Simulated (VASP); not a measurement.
# Tl4W in VASP: single point with PBEsol

Aim: the single point of Tl4W with PBEsol.

All numbers are computed with VASP 6.6.1; they aren't measurements. Logs are shortened: lines on timing, memory, paths and dates and some standing lists are left out, and cuts for length are marked.

### Step 1. The cell of the first run

The cell holds a slab with vacuum, 5 atoms: a = 3.502 Å, b = 3.502 Å, c = 27.091 Å, α = 90.00°, β = 90.00°, γ = 120.00°.

### Step 2. Single point, PBEsol, collinear spin

Contents of INCAR:

```
PREC = Accurate
ENCUT = 520
EDIFF = 1E-6
ISMEAR = 0
SIGMA = 0.1
LREAL = False
LASPH = True
NELM = 150
ALGO = Normal
ISIF = 2
LWAVE = False
LCHARG = True
ISPIN = 2
MAGMOM = 0 0 0 0 4
LORBIT = 11
LMAXMIX = 4
LDIPOL = True
IDIPOL = 3
DIPOL = 0.5 0.5 0.507
GGA = PS
LELF = True
LVHAR = True
LVACPOTAV = True
NBANDS = 45
```

Contents of KPOINTS:

```
Automatic mesh
0
Gamma
  9 9 1
```

Contents of POSCAR:

```
Tl4W
1.0
    3.5018736974      0.0000000000      0.0000000000
   -1.7509368487      3.0327115828      0.0000000000
    0.0000000000      0.0000000000     27.0910023929
Tl W
4 1
Direct
    0.6666666667      0.3333333333      0.3137573087
    0.3333333333      0.6666666667      0.4133106865
    0.6666666667      0.3333333333      0.5139788651
    0.3333333333      0.6666666667      0.6103003119
    0.0000000000      0.0000000000      0.6857302663
```

Potentials or basis: VASP PAW PBE potentials, release 64 (Tl_d, W_sv).

The run is started by

```bash
$ cat potpaw_PBE.64/Tl_d/POTCAR potpaw_PBE.64/W_sv/POTCAR > POTCAR
$ mpirun -np 1 vasp_std > vasp.out
```

OUTCAR:

```text
PREC = Accurate
   ENCUT = 520
   EDIFF = 1E-6
   ISMEAR = 0
   LREAL = False
   LASPH = True
   NELM = 150
   ISIF = 2
   ISPIN = 2
   LORBIT = 11
   GGA = PS

 ion  position               nearest neighbor table
   1  0.667  0.333  0.314-   2 3.37   2 3.37   2 3.37
   2  0.333  0.667  0.413-   1 3.37   1 3.37   1 3.37   3 3.39   3 3.39   3 3.39
   3  0.667  0.333  0.514-   4 3.30   4 3.30   4 3.30   2 3.39   2 3.39   2 3.39
   4  0.333  0.667  0.610-   5 2.87   5 2.87   5 2.87   3 3.30   3 3.30   3 3.30
   5  0.000  0.000  0.686-   4 2.87   4 2.87   4 2.87

  LATTYP: Found a hexagonal cell.
 ALAT       =     3.5018736974
 C/A-ratio  =     7.7361449138

  Lattice vectors:

 A1 = (   3.5018736974,   0.0000000000,   0.0000000000)
 A2 = (  -1.7509368487,   3.0327115828,   0.0000000000)
 A3 = (   0.0000000000,   0.0000000000,  27.0910023929)

Analysis of symmetry for initial positions (statically):
=====================================================================
 Subroutine PRICEL returns:
 Original cell was already a primitive cell.

 Routine SETGRP: Setting up the symmetry group for a
 hexagonal supercell.

 Subroutine GETGRP returns: Found  6 space group operations
 (whereof  6 operations were pure point group operations)
 out of a pool of 24 trial point group operations.

The static configuration has the point symmetry C_3v.

Analysis of symmetry for dynamics (positions and initial velocities):
=====================================================================
 Subroutine PRICEL returns:
 Original cell was already a primitive cell.

 Routine SETGRP: Setting up the symmetry group for a
 hexagonal supercell.

 Subroutine GETGRP returns: Found  6 space group operations
 (whereof  6 operations were pure point group operations)
 out of a pool of 24 trial point group operations.

The dynamic configuration has the point symmetry C_3v.

Analysis of structural, dynamic, and magnetic symmetry:
=====================================================================
 Subroutine PRICEL returns:
 Original cell was already a primitive cell.

 Routine SETGRP: Setting up the symmetry group for a
 hexagonal supercell.

 Subroutine GETGRP returns: Found  6 space group operations
 (whereof  6 operations were pure point group operations)
 out of a pool of 24 trial point group operations.

[... 123 lines left out ...]
   LRPA    =     F    only Hartree local field effects (RPA)
 spin polarized calculation
 Gauss-broadening in eV      SIGMA  =   0.10
  energy-cutoff  :      520.00
  volume of cell :      287.71
 maximum number of plane-waves:      7817
 NGX is ok and might be reduce to    28
   NGX = 13   NGY = 13   NGZ =101

 dipolmoment           0.000000      0.000000     -0.001903 electrons x Angstroem

 number of electron      65.9999995 magnetization       1.7921854

 dipolmoment           0.000000      0.000000      0.063180 electrons x Angstroem

 Free energy of the ion-electron system (eV)
  ---------------------------------------------------
  ext. energy  EPLUGINS =         0.00000000
  ---------------------------------------------------
  free energy    TOTEN  =       -18.70694225 eV

  energy without entropy =      -18.67718996  energy(sigma->0) =      -18.69206610

 E-fermi :   0.9657     XC(G=0):  -5.5830

 val. band max:        0.9601782727   @ k =   0.2222   0.0000   0.0000
 cond. band min:       0.9902790128   @ k =   0.3333   0.3333   0.0000
 fundamental gap:      0.0301007400
 Fermi energy:         0.9656614083

 spin component 1

 k-point     1 :       0.0000    0.0000    0.0000
  band No.  band energies     occupation
      1     -73.5861      1.00000
      2     -37.9585      1.00000
      3     -37.6760      1.00000
      4     -37.6760      1.00000
      5     -10.8427      1.00000
      6     -10.7619      1.00000
[... 565 lines left out ...]
     44       5.1114      0.00000
     45       6.3905      0.00000
 Fermi energy:         0.9656614083

 spin component 2

 k-point     1 :       0.0000    0.0000    0.0000
  band No.  band energies     occupation
      1     -72.9982      1.00000
      2     -36.9833      1.00000
      3     -36.9833      1.00000
      4     -36.9715      1.00000
      5     -10.8430      1.00000
      6     -10.7632      1.00000
[... 565 lines left out ...]
     44       5.4722      0.00000
     45       6.6801      0.00000

------------------------ aborting loop because EDIFF is reached ----------------------------------------

  FORCE on cell =-STRESS in cart. coord.  units (eV):
  Direction    XX          YY          ZZ          XY          YZ          ZX
  --------------------------------------------------------------------------------------
  -------------------------------------------------------------------------------------
  Total       -6.4563546     -6.4563546      0.0658754     -0.0000000     -0.0000000     -0.0000000
  in kB      -35.9535101    -35.9535101      0.3668405     -0.0000000     -0.0000000     -0.0000000
  external PRESSURE =     -23.8467266 kB  Pullay stress =       0.0000000 kB

 VOLUME and BASIS-vectors are now :
 -----------------------------------------------------------------------------
  energy-cutoff  :      520.00
  volume of cell :      287.71
      direct lattice vectors                 reciprocal lattice vectors
     3.501873697  0.000000000  0.000000000     0.285561413  0.164868958  0.000000000
    -1.750936849  3.032711583  0.000000000     0.000000000  0.329737917  0.000000000
     0.000000000  0.000000000 27.091002393     0.000000000  0.000000000  0.036912625

 POSITION                                       TOTAL-FORCE (eV/Angst)
 -----------------------------------------------------------------------------------
      1.75094      1.01090      8.50000         0.000000     -0.000000     -0.045587
     -0.00000      2.02181     11.19700         0.000000      0.000000      0.045774
      1.75094      1.01090     13.92420        -0.000000     -0.000000     -0.000726
     -0.00000      2.02181     16.53365        -0.000000     -0.000000     -0.006656
      0.00000      0.00000     18.57712        -0.000000     -0.000000      0.007196
 -----------------------------------------------------------------------------------
    total drift:                                0.000000     -0.000000     -0.000502

  FREE ENERGIE OF THE ION-ELECTRON SYSTEM (eV)
  ---------------------------------------------------
  free  energy   TOTEN  =       -18.7069422517 eV

  energy  without entropy=      -18.6771899575  energy(sigma->0) =      -18.69206610

 vacuum level on the upper side and lower side of the slab         5.578         4.501

 total charge

# of ion       s       p       d       tot
------------------------------------------
    1        1.194   0.347   9.637  11.177
    2        1.161   0.405   9.634  11.200
    3        1.177   0.386   9.640  11.203
    4        1.084   0.584   9.650  11.317
    5        2.344   6.070   3.186  11.600
--------------------------------------------------
tot          6.960   7.791  41.747  56.498

 magnetization (x)

# of ion       s       p       d       tot
------------------------------------------
    1       -0.000  -0.006   0.000  -0.006
    2        0.000   0.004   0.000   0.005
    3       -0.002  -0.002   0.001  -0.003
    4       -0.004   0.018   0.016   0.030
    5        0.030   0.020   1.252   1.302
--------------------------------------------------
tot          0.024   0.035   1.269   1.328
```

It took 17 min on 1 thread of Intel Xeon Platinum 8259CL at 2.50GHz (Skylake/Cascade Lake), shared host; peak memory 0.66 GiB.

What came out:

* Free energy: -18.7069 eV
* Largest force: 0.046 eV/Å
* Net moment: 1.79 μB per cell
* Site moments: Tl -0.01, +0.01, -0.00, +0.03; W +1.30 μB
* Valence electrons inside the program's atomic spheres: Tl 11.18, 11.20, 11.32 (each value once); W 11.60

Forces on the atoms (eV/Å):
```
Tl   0.000  0.000 -0.046
Tl   0.000  0.000  0.046
Tl   0.000  0.000 -0.001
Tl   0.000  0.000 -0.007
W    0.000  0.000  0.007
```

Caveat: the PAW data sets were made with another functional, which shifts forces and pressure a little; spin-orbit coupling is left out, which moves the levels of the heavy elements.
